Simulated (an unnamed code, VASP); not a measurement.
**Al3Pt2 (P-3m1) in two plane-wave programs**

Wanted: the spread between two codes on one cell, functional and k mesh. The cell is taken from a series of runs on this material, whose earlier steps may have relaxed, scaled, displaced or heated it; both programs get it as it stands.

Main program and level: unnamed code; plane waves, with VASP 6.6.1 beside it; PBEsol.

### 1. Set-up

It takes space group P-3m1 (No. 164, trigonal). The conventional cell has a = 4.207 Å, b = 4.207 Å, c = 5.189 Å, α = 90.00°, β = 90.00°, γ = 120.00°. Al has 6 Pt at 2.58 Å nearest. Nearest to Al lie 5 Pt at 2.49 to 2.69 Å. Nearest to Pt lie 8 Al at 2.49 to 2.69 Å. Farther neighbours are not listed.

Structure file:

```cif
data_structure
_symmetry_space_group_name_H-M 'P-3m1'
_symmetry_Int_Tables_number 164
_cell_length_a 4.2071
_cell_length_b 4.2071
_cell_length_c 5.1890
_cell_angle_alpha 90.000
_cell_angle_beta 90.000
_cell_angle_gamma 120.000
_cell_volume 79.54
loop_
_atom_site_label
_atom_site_type_symbol
_atom_site_symmetry_multiplicity
_atom_site_Wyckoff_symbol
_atom_site_fract_x
_atom_site_fract_y
_atom_site_fract_z
_atom_site_occupancy
Al1 Al 1 a 0.00000 0.00000 0.00000 1
Al2 Al 2 d 0.33333 0.66667 0.64683 1
Pt1 Pt 2 d 0.33333 0.66667 0.16613 1
```

### 2. VASP: relaxation of cell and atoms, PBEsol

The relaxed volume is the usual yardstick between codes: in a stiff, nearly cubic crystal its relative difference is about their pressure difference at one cell divided by the bulk modulus.

Lines of VASP's logs that name or quote its potential files are left out.

INCAR reads:

```
SYSTEM = Al3Pt2
PREC = Accurate
ENCUT = 500
EDIFF = 1E-07
NELM = 120
ISMEAR = -1
SIGMA = 0.05
LREAL = .FALSE.
ALGO = Normal
GGA = PS
NBANDS = 20
LASPH = .TRUE.
LORBIT = 11
LWAVE = .FALSE.
LCHARG = .FALSE.
ISIF = 3
IBRION = 2
NSW = 80
EDIFFG = -0.005
GGA_COMPAT = .FALSE.
NELMIN = 4
KPAR = 2
```

POSCAR reads:

```
Al3Pt2
1.0
    4.2071400000      0.0000000000      0.0000000000
   -2.1035700000      3.6434900000      0.0000000000
    0.0000000000      0.0000000000      5.1889620000
Al Pt
3 2
Direct
    0.0000000000      0.0000000000      0.0000000000
    0.3333332876      0.6666665752      0.6468301367
    0.6666667124      0.3333334248      0.3531696705
    0.3333332876      0.6666665752      0.1661255180
    0.6666667124      0.3333334248      0.8338744820
```

KPOINTS reads:

```
Automatic mesh
0
Gamma
11 11 8
0 0 0
```

The projector-augmented-wave data sets are Al and Pt (PBE family, release 64).

Started as:

```bash
mpirun -np 2 vasp_std
```

Numbers of over 12 decimals in the logs are rounded to 6 here.

The log of the run:

```text
[banner, memory and clock lines left out]
running    2 mpi-ranks, on    1 nodes
 distrk:  each k-point on    1 cores,    2 groups
 distr:  one band on    1 cores,    1 groups

 POSCAR found type information on POSCAR AlPt
 POSCAR found :  2 types and       5 ions
|                                                                             |
|               ----> ADVICE to this user running VASP <----                  |
|                                                                             |
|     You enforced a specific xc type in the INCAR file but a different       |
|     [... a line on the potential file left out ...]
|     I HOPE YOU KNOW WHAT YOU ARE DOING!                                     |
|                                                                             |

 LDA part: xc-table for (Slater+PW92), standard interpolation
 POSCAR, INCAR and KPOINTS ok, starting setup
 FFT: planning ... GRIDC
 FFT: planning ... GRID_SOFT
 FFT: planning ... GRID
 WAVECAR not read
 entering main loop
       N       E                     dE             d eps       ncg     rms          rms(c)
DAV:   1     0.112924741814E+03    0.11292E+03   -0.12185E+04  4416   0.120E+03
DAV:   2    -0.276725018090E+02   -0.14060E+03   -0.13240E+03  5224   0.228E+02
DAV:   3    -0.326658668173E+02   -0.49934E+01   -0.49258E+01  5500   0.402E+01
DAV:   4    -0.327214408118E+02   -0.55574E-01   -0.55520E-01  5104   0.471E+00
DAV:   5    -0.327222612328E+02   -0.82042E-03   -0.82038E-03  5504   0.622E-01    0.145E+01
DAV:   6    -0.314708966077E+02    0.12514E+01   -0.74109E+00  4908   0.201E+01    0.439E+00
DAV:   7    -0.312547801088E+02    0.21612E+00   -0.69532E-01  4784   0.615E+00    0.285E+00
DAV:   8    -0.311814534945E+02    0.73327E-01   -0.75636E-02  5132   0.201E+00    0.562E-01
DAV:   9    -0.311792455772E+02    0.22079E-02   -0.68773E-03  5072   0.603E-01    0.249E-01
DAV:  10    -0.311792779812E+02   -0.32404E-04   -0.87748E-04  4952   0.219E-01    0.440E-02
DAV:  11    -0.311792419439E+02    0.36037E-04   -0.15176E-04  4988   0.954E-02    0.141E-02
DAV:  12    -0.311792425241E+02   -0.58025E-06   -0.64505E-06  5068   0.158E-02    0.551E-03
DAV:  13    -0.311792417531E+02    0.77101E-06   -0.15392E-06  5008   0.924E-03    0.127E-03
DAV:  14    -0.311792417539E+02   -0.81104E-09   -0.50240E-08  2768   0.186E-03
   1 F= -.31179242E+02 E0= -.31174881E+02  d E =-.311792E+02
[...]
2 F= -.31179892E+02 E0= -.31175594E+02  d E =-.650501E-03
[...]
3 F= -.31180112E+02 E0= -.31175793E+02  d E =-.870210E-03
[...]
4 F= -.31180522E+02 E0= -.31176247E+02  d E =-.410250E-03
[...]
5 F= -.31180525E+02 E0= -.31176253E+02  d E =-.412841E-03
[...]
6 F= -.31180578E+02 E0= -.31176339E+02  d E =-.527439E-04
[...]
7 F= -.31180578E+02 E0= -.31176339E+02  d E =-.527379E-04
 curvature:  -0.54 expect dE=-0.297E-05 dE for cont linesearch -0.210E-08
 trial: gam= 0.03168 g(F)=  0.319E-05 g(S)=  0.227E-05 ort = 0.703E-06 (trialstep = 0.951E+00)
 search vector abs. value=  0.563E-05
 bond charge predicted
       N       E                     dE             d eps       ncg     rms          rms(c)
DAV:   1    -0.311805862523E+02   -0.87102E-05   -0.14863E-04  4692   0.905E-02    0.131E-02
DAV:   2    -0.311805815731E+02    0.46792E-05   -0.22607E-05  4860   0.372E-02    0.415E-03
DAV:   3    -0.311805812434E+02    0.32967E-06   -0.12896E-06  5052   0.847E-03    0.195E-03
DAV:   4    -0.311805812276E+02    0.15809E-07   -0.25001E-07  3992   0.322E-03
   8 F= -.31180581E+02 E0= -.31176340E+02  d E =-.368501E-05
 trial-energy change:   -0.000004  1 .order   -0.000004   -0.000005   -0.000002
 step:   1.5396(harm=  1.5396)  dis= 0.00048  next Energy=   -31.180582 (dE=-0.422E-05)
 reached required accuracy - stopping structural energy minimisation
```

Hardware: 2 MPI ranks of AMD EPYC 9R45 (Zen 5), shared host.

From OUTCAR (step 2):

```text
ion  position               nearest neighbor table
   1  0.000  0.000  0.000-   4 2.58   5 2.58   4 2.58   5 2.58   5 2.58   4 2.58   3 3.04   3 3.04
                             3 3.04   2 3.04   2 3.04   2 3.04
   2  0.333  0.667  0.647-   4 2.49   5 2.62   5 2.62   5 2.62   4 2.69   3 2.87   3 2.87   3 2.87
                             1 3.04   1 3.04   1 3.04
   3  0.667  0.333  0.353-   5 2.49   4 2.62   4 2.62   4 2.62   5 2.69   2 2.87   2 2.87   2 2.87
                             1 3.04   1 3.04   1 3.04
   4  0.333  0.667  0.166-   2 2.49   1 2.58   1 2.58   1 2.58   3 2.62   3 2.62   3 2.62   2 2.69
                             5 2.98   5 2.98   5 2.98
   5  0.667  0.333  0.834-   3 2.49   1 2.58   1 2.58   1 2.58   2 2.62   2 2.62   2 2.62   3 2.69
                             4 2.98   4 2.98   4 2.98

  LATTYP: Found a hexagonal cell.
 ALAT       =     4.2071400000
 C/A-ratio  =     1.2333704132

 Subroutine GETGRP returns: Found 12 space group operations
 (whereof 12 operations were pure point group operations)

The static configuration has the point symmetry D_3d.

 Found    110 irreducible k-points:

   k-points           NKPTS =    110   k-points in BZ     NKDIM =    110   number of bands    NBANDS=     20

   dimension x,y,z NGX =    32 NGY =   32 NGZ =   40
   dimension x,y,z NGXF=    64 NGYF=   64 NGZF=   80

   ENCUT  =  500.0 eV  36.75 Ry    6.06 a.u.   7.67  7.67  9.46*2*pi/ulx,y,z

   NELECT =      29.0000    total number of electrons

 k-points in reciprocal lattice and weights: Automatic mesh
   0.00000000  0.00000000  0.00000000       0.001
   0.09090909 -0.00000000  0.00000000       0.006
   0.18181818 -0.00000000  0.00000000       0.006
   0.27272727 -0.00000000  0.00000000       0.006
   0.36363636 -0.00000000  0.00000000       0.006
   0.45454545 -0.00000000  0.00000000       0.006
   0.09090909  0.09090909  0.00000000       0.006
   0.18181818  0.09090909  0.00000000       0.012
   0.27272727  0.09090909  0.00000000       0.012
[...]
0.27272727  0.27272727  0.50000000       0.006
   0.36363636  0.27272727  0.50000000       0.006

 average (electrostatic) potential at core
       1 -71.0552       2 -71.0042       3 -71.0043       4 -65.3120       5 -65.3120

 E-fermi :   9.1299

 k-point     1 :       0.0000    0.0000    0.0000
  band No.  band energies     occupation
    ...
      9       5.1932      2.00000
     10       6.3876      2.00000
     11       6.3876      2.00000
     12       6.4634      2.00000
     13       7.0623      2.00000
     14      10.6436      0.00000
     15      10.6436      0.00000
     16      12.2660      0.00000
     17      13.2342      0.00000
     18      13.2342      0.00000
    ...

 k-point     2 :       0.0909   -0.0000    0.0000
  band No.  band energies     occupation
    ...
      9       5.1797      2.00000
     10       6.1837      2.00000
     11       6.3891      2.00000
     12       6.4971      2.00000
     13       7.2294      2.00000
     14       9.9287      0.00000
     15      10.2356      0.00000
     16      12.1321      0.00000
     17      13.4922      0.00000
     18      13.6460      0.00000
    ...

 k-point     3 :       0.1818   -0.0000    0.0000
  band No.  band energies     occupation
    ...
     10       5.9046      2.00000
     11       6.3803      2.00000
     12       6.5503      2.00000
     13       7.4350      2.00000
     14       8.7120      1.99953
     15       9.4138      0.00682
     16      11.9740      0.00000
     17      13.0397      0.00000
     18      13.6750      0.00000
     19      14.1334      0.00000
    ...

  Total        0.0002082      0.0002082      0.0084492      0.0000000      0.0000000     -0.0000000
  in kB        0.0042055      0.0042055      0.1706419      0.0000000      0.0000000     -0.0000000
  external PRESSURE =       0.0596843 kB  Pullay stress =       0.0000000 kB

  energy-cutoff  :      500.00
  volume of cell :       79.33
      direct lattice vectors                 reciprocal lattice vectors
     4.206272139  0.000000000 -0.000000000     0.237740205  0.137259376  0.000000000
    -2.103136069  3.642738410 -0.000000000     0.000000000  0.274518751  0.000000000
     0.000000000 -0.000000000  5.177419797     0.000000000  0.000000000  0.193146401

 POSITION                                       TOTAL-FORCE (eV/Angst)
 -----------------------------------------------------------------------------------
      0.00000     -0.00000      5.17742         0.000000     -0.000000      0.000000
      0.00000      2.42849      3.34769         0.000000      0.000000     -0.002777
      2.10314      1.21425      1.82973        -0.000000     -0.000000      0.002777
      0.00000      2.42849      0.85112        -0.000000     -0.000000     -0.000281
      2.10314      1.21425      4.32630         0.000000      0.000000      0.000281
 -----------------------------------------------------------------------------------
    total drift:                               -0.000000      0.000000     -0.000120

  FREE ENERGIE OF THE ION-ELECTRON SYSTEM (eV)
  ---------------------------------------------------
  free  energy   TOTEN  =       -31.1805812276 eV

  energy  without entropy=      -31.1720990984  energy(sigma->0) =      -31.17634016

 reached required accuracy - stopping structural energy minimisation

 total charge
# of ion       s       p       d       tot
------------------------------------------
    1        0.386   0.381   0.000   0.767
    2        0.376   0.373   0.000   0.749
    3        0.376   0.373   0.000   0.749
    4        0.759   0.741   8.164   9.664
    5        0.759   0.741   8.164   9.664
--------------------------------------------------
tot          2.657   2.610  16.328  21.595

[... 3 further parts left out ...]
```

This run has no spin polarisation. Its electron count is odd, so without a moment it is a metal by construction.

### 3. The unnamed code: relaxation of cell and atoms, PBEsol

The unnamed code runs on its PAW soft_1 files.

The same cell, functional, mesh and smearing now go to the unnamed code.

input.yaml reads:

```yaml
crystal:
  lattice:
    - [4.20714, 0.0, 0.0]
    - [-2.10357, 3.6434901, 0.0]
    - [0.0, 0.0, 5.1889617]
  atoms:
    - { symbol: Al, position: [0.0, 0.0, 0.0] }
    - { symbol: Al, position: [0.33333333, 0.66666667, 0.64683023] }
    - { symbol: Al, position: [0.66666667, 0.33333333, 0.35316977] }
    - { symbol: Pt, position: [0.33333333, 0.66666667, 0.1661255] }
    - { symbol: Pt, position: [0.66666667, 0.33333333, 0.8338745] }
basis:
  ecutwfc: 420
  xc_grid: 2
hamiltonian:
  xc: pbesol
  pseudopotentials: { kind: paw, paw: { folder: soft_1 }, xc_functional: pbe }
kpoints:
  mp_grid: { grid: [11, 11, 8] }
scf:
  occupations: { method: fermi_dirac, width: 0.05 }
  max_iter: 150
output:
  forces: true
  stress: true
relax:
  f_tol: 0.01
  max_steps: 60
  cell: {}
checkpoint:
  write: "../pbesol.run"
  compress: false
  write_wavefunctions: false
  write_every: 100000
```

Started as:

```bash
dft run input.yaml --threads 4 --pin off --max-ram 6594MiB --backend cpu --events-out ev --progress --plain --runs-dir out
```

The log of the run:

```text
Engine: dft, aarch64-unknown-linux-gnu
Pseudopotentials: kind: paw
Pseudopotential: Al, paw, valence charge 3, recommended cutoff 420 eV (normal), soft_1/Al.paw
Pseudopotential: Pt, paw, valence charge 18, recommended cutoff 420 eV (normal), soft_1/Pt.paw
Functional definition: PBEsol
  exchange = pbesol_x
  correlation = pbesol_c
Crystal: 5 atoms, lattice volume = 79.540 Å³
Basis set: ecut = 420 eV, 1535 PW (Γ), exchange–correlation on 60×60×72 points (8 copies of the dense FFT grid, shifted against one another)
Bands: 28, of which v1, the nominal top of the filled ones, is band 23 counted from 1 (22 counted from 0)
Symmetry: 12 space group operations
Space group: P-3m1 (ITA 164), of the structure as read, at distance tolerance 4.3e-5 Å
k-points: 110 of 968
Non-local potential: Al, projectors of the file, l = 0: 2, l = 1: 2, l = 2: 1
Non-local potential: Pt, projectors of the file, l = 0: 3, l = 1: 2, l = 2: 2, l = 3: 1
PAW form: soft (Blöchl's): semilocal exchange-correlation on the pseudo side does not see the compensation charge
PAW frozen core: Al, regenerated for the run's functional, and the local potential with it (the file was generated under x = pbe(κ = 0.804, μ = 0.219515), c = pbe(β = 0.066725))
PAW frozen core: Pt, regenerated for the run's functional, and the local potential with it (the file was generated under x = pbe(κ = 0.804, μ = 0.219515), c = pbe(β = 0.066725))
PAW one-centre angular grid: Al, 110 points (default); XC on 64 Gauss nodes
PAW one-centre angular grid: Pt, 590 points (default); XC on 64 Gauss nodes
Initial density: superposition of atomic densities (chi_scale 0.1, normalization cell, long waves kept (reshape's long-wave potential 0.01 eV rms))
Initial wavefunctions: pseudopotential atomic-orbital guess
Functional: x = pbesol(κ = 0.804, μ = 0.123457), c = pbesol(β = 0.046)
SCF iter   1: F=—  HF=-26351.888313 eV  |F-HF|=—  |Δ(HF+E_count)|=         —  Δρ=1.05e-1  dr2=1.15e1  ethr=3.10e-3  ⟨swp⟩=7.0  Hψ=13982  notcnv=0
preconditioner: auto → Kerker (q_TF=auto, 2.481 Å⁻¹)  [metal: Δε(μ)=0.016 eV  Ē_g=7.626 eV  σ=0.050 eV  W_gap=0.08  n_scr=22 (ndim 8)  ℏωp=22.4 eV  f_vac=0.000  D(μ)=1.35/eV (n_scr^D=8)]
SCF iter   2: F=—  HF=-26349.806543 eV  |F-HF|=—  |Δ(HF+E_count)|=    2.08e0  Δρ=4.59e-2  dr2=2.06e0  ethr=3.10e-3  ⟨swp⟩=2.5  Hψ=6281  notcnv=0  defer=97
SCF iter   3: F=—  HF=-26349.372652 eV  |F-HF|=—  |Δ(HF+E_count)|=   4.34e-1  Δρ=8.48e-3  dr2=3.90e-2  ethr=3.10e-3  ⟨swp⟩=2.1  Hψ=4976  notcnv=0  defer=97
SCF iter   4: F=—  HF=-26349.366111 eV  |F-HF|=—  |Δ(HF+E_count)|=   6.54e-3  Δρ=1.16e-3  dr2=1.32e-3  ethr=8.66e-5  ⟨swp⟩=2.9  Hψ=6261  notcnv=0  defer=88
SCF iter   5: F=—  HF=-26349.365925 eV  |F-HF|=—  |Δ(HF+E_count)|=   1.86e-4  Δρ=3.01e-4  dr2=1.43e-4  ethr=2.93e-6  ⟨swp⟩=2.5  Hψ=4768  notcnv=0  defer=88
SCF iter   6: F=—  HF=-26349.365922 eV  |F-HF|=—  |Δ(HF+E_count)|=   2.09e-6  Δρ=1.00e-4  dr2=1.90e-5  ethr=3.18e-7  ⟨swp⟩=2.4  Hψ=4302  notcnv=0  defer=88
SCF iter   7: F=—  HF=-26349.365893 eV  |F-HF|=—  |Δ(HF+E_count)|=   2.93e-5  Δρ=2.91e-5  dr2=1.68e-6  ethr=4.22e-8  ⟨swp⟩=2.0  Hψ=4245  notcnv=0  defer=88
SCF iter   8: F=-26349.365893 eV  HF=-26349.365893 eV  |F-HF|=2.95e-8  |Δ(HF+E_count)|=   1.93e-7  Δρ=6.97e-6  dr2=6.18e-8  ethr=2.22e-10  ⟨swp⟩=3.1  Hψ=12049  notcnv=0
SCF 1 converged in 8 iterations: F = -26349.365893 eV  dr2 = 6.18e-8
  greatest PAW one-centre occupation: 1.000 electrons in one spin orbital (limit 2), on the Pt atom at site 4 (counted from 0), in its partial waves of l = 0
relax step   1: F+E_penalty+E_count = -26349.36589289 eV  Δ(F+E_penalty+E_count) = +0.000e0 eV  max|allowed force component| = 1.179e-1 eV/Å  Δτ_max = 0.0000 Å  P = -0.383 GPa  Ω = 79.540 Å³  (8 SCF iters, dr2 threshold 1.00e-7 eV, accepted)
[...]
relax step   2: F+E_penalty+E_count = -26349.36712680 eV  Δ(F+E_penalty+E_count) = -1.234e-3 eV  max|allowed force component| = 2.358e-2 eV/Å  Δτ_max = 0.0109 Å  P = +0.249 GPa  Ω = 79.224 Å³  energy of the carried Pulay correction = +8.066e-5 eV  (5 SCF iters, dr2 threshold 5.00e-7 eV, accepted)
[...]
relax step   3: F+E_penalty+E_count = -26349.36726483 eV  Δ(F+E_penalty+E_count) = -1.380e-4 eV  max|allowed force component| = 3.246e-3 eV/Å  Δτ_max = 0.0019 Å  P = +0.014 GPa  Ω = 79.342 Å³  energy of the carried Pulay correction = +5.062e-5 eV  (4 SCF iters, dr2 threshold 2.28e-7 eV, accepted)
[...]
relax step   4: F+E_penalty+E_count = -26349.36721894 eV  Δ(F+E_penalty+E_count) = +4.589e-5 eV  max|allowed force component| = 3.338e-3 eV/Å  Δτ_max = 0.0000 Å  P = +0.014 GPa  Ω = 79.342 Å³  stress off target by 2.79e-2 GPa  SCF on the basis re-selected at this cell (its energy is not comparable with the rows above)  (6 SCF iters)
basis re-selected at this cell: Δ(F+E_penalty+E_count) = +4.589e-5 eV, ΔP = +0.000 GPa vs the last step (what re-selecting the basis moved, of the pressure what is left beyond the Pulay correction that the steps carried, after the strain that the cell walked since its last selection, with what the two solves' SCF thresholds leave and, on support functions, any second-order correction that the steps lacked; it is no m [...]
SCF converged after 6 iterations
Free energy (F): -26349.367219 eV
Harris-Foulkes:  -26349.367219 eV  (|F-HF|=3.64e-12)
Internal energy: -26349.358729 eV  (E = F + TS)
E sigma→0 (E₀):  -26349.362974 eV
Entropy (-TS):   -0.008490 eV (-1.698 meV/atom)
Fermi energy:    13.678217 eV
--- Per-component energies (eV) ---
  E_band       = -551.583346
  E_kinetic    = 1268.461218
  E_local      = -5183.004780  (includes V_loc(G=0)·N_el)
  E_nonlocal   = 441.651966
  E_hartree    = 2105.103491
  E_xc         = -578.914227
  E_vxc        = -636.103316  (∫ρ·V_xc dr)
  E_paw        = -20062.711000  (= ΣΔE_a)
  E_vpaw       = -652.797589  (= ΣTr[D̂ρ^β])
  E_aug_tail   = 0.002157  (compensation charges beyond the density's cutoff)
  E_ewald      = -4340.579033
  E_core_change = 0.631480  (= ΣΔE_core)
  E_smearing   = -0.008490  (= −TS)
  E_closure    = 0.000000  (closes the sum)
  Σ components = -26349.367219   (vs F -26349.367219, Δ=0.00e0)
--- Forces (eV/Å), atoms counted from 1 ---
  atom   1  Al    -0.00000000    -0.00000000     0.00000000
  atom   2  Al     0.00000000    -0.00000000     0.00333841
  atom   3  Al    -0.00000000     0.00000000    -0.00333841
  atom   4  Pt    -0.00000000     0.00000000    -0.00218261
  atom   5  Pt    -0.00000000    -0.00000000     0.00218261
  max |Σ_I F_I| component: 4.63e-17 eV/Å
--- Stress (GPa, compression-positive) ---
        0.027931      -0.000000       0.000000
        0.000000       0.027931      -0.000000
        0.000000      -0.000000      -0.012943
  P = ⅓ Tr σ = 0.0143 GPa (0.143 kbar)
--- Relaxed structure (3 steps of the walk, 3 accepted, 1 SCFs on fresh bases) ---
  F+E_penalty+E_count = -26349.36721894 eV   max|allowed force component| = 3.338e-3 eV/Å   (the final SCF, on the basis selected at the relaxed cell)
  cell:  # Å, volume = 79.3417 Å³
    - [4.206035, 0.0, 0.0]
    - [-2.103017, 3.642533, 0]
    - [0.0, 0, 5.178755]
  atoms:
    - { symbol: Al, position: [0, 0, 0.0] }
    - { symbol: Al, position: [0.333333, 0.666667, 0.646469] }
    - { symbol: Al, position: [0.666667, 0.333333, 0.353531] }
    - { symbol: Pt, position: [0.333333, 0.666667, 0.164390] }
    - { symbol: Pt, position: [0.666667, 0.333333, 0.835610] }
```

Run time: 10 s. Hardware: 4 threads of Arm Neoverse V2, shared host; peak memory 0.49 GiB.

### 4. Side by side

Known differences besides the potentials themselves: the data sets hold 45 valence electrons in the unnamed code (on its PAW soft_1 files) and 29 in VASP; the cutoff is 420 eV in the unnamed code and 500 eV in VASP; the unnamed code makes its cores anew for this functional, VASP keeps those of its PBE data sets; the unnamed code adds a Pulay correction to the stress that steers its cell, VASP none. Total energies have different zeros and are not compared.

The two programs side by side:

| quantity | unnamed code | VASP | difference |
| --- | --- | --- | --- |
| volume (Å³) | 79.34 | 79.33 | +0.01 % |
| edge a after relaxation, in the typed setting (Å) | 4.206 | 4.206 | -0.01 % |
| edge c after relaxation, in the typed setting (Å) | 5.179 | 5.177 | +0.03 % |

### 5. Summary of results

| Property | Result |
| --- | --- |
| difference in edge c after relaxation, in the typed setting (relaxation of cell and atoms, PBEsol) | 0.027 % |

In words: The difference in edge c after relaxation, in the typed setting is 0.027 % (relaxation of cell and atoms, PBEsol), within the 1.2 % picked in this series as the mark of a large difference, as far as the stopping tolerances let one tell. The data sets hold unlike numbers of valence electrons (45 in the unnamed code and 29 in VASP), so part of the differences may come from the potentials. How closely two codes agree says nothing of how well the functional describes the real material.

[Lines on the potential files, build, host, timing and source positions are cut from VASP's logs without a mark.]

[Logs are printed without paths, hosts, clocks, repeated set-up lines and the standing remarks that a program may print on its own settings, such as how far it seeks lower states.]

[Hosts, paths, dates, database ids (printed as entryN), source tags and the programs' standing remarks are cut or masked in the printed files.]

[VASP runs that did not converge can be left out without a line of their own.]
